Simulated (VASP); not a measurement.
## YSb: single point with PBE

YSb:

```xyz
2
Lattice="0.0000 3.0950 3.0950 3.0950 0.0000 3.0950 3.0950 3.0950 0.0000" Properties=species:S:1:pos:R:3 pbc="T T T"
Sb    0.0000    0.0000    0.0000
Y     3.0950    3.0950    3.0950
```

```
Program                : VASP 6.6.1
Task                   : single point
Functional             : PBE
Potentials or basis    : VASP PAW PBE potentials, release 64 (Sb, Y_sv)
Cutoff                 : 520 eV
k mesh                 : 8 × 8 × 8
Occupations            : gaussian, width 0.02 eV
Spin                   : no spin polarisation
Further INCAR settings : ALGO = Fast; EDIFF = 1e-06
```

```
Pressure               : 0.5 GPa
Band gap on the k mesh : none (metal or under the smearing width)
```

Levels at points of the mesh, in eV from the Fermi level:
```
           k point  band 6  band 7  band 8  band 9  band 10  band 11
(0.00, 0.00, 0.00)    0.76    0.76    0.76    1.12     1.12     1.12
(0.50, 0.00, 0.00)   -4.16   -1.75   -1.75    2.91     2.91     3.16
(0.50, 0.50, 0.00)   -2.87   -0.71   -0.71   -0.42     2.52     2.91
```

Wall time 65 s on 1 thread of Intel(R) Xeon(R) Platinum 8488C (Sapphire Rapids) (shared host), peak memory 0.23 GiB.

Spin-orbit coupling is left out, which matters for the levels of Sb.
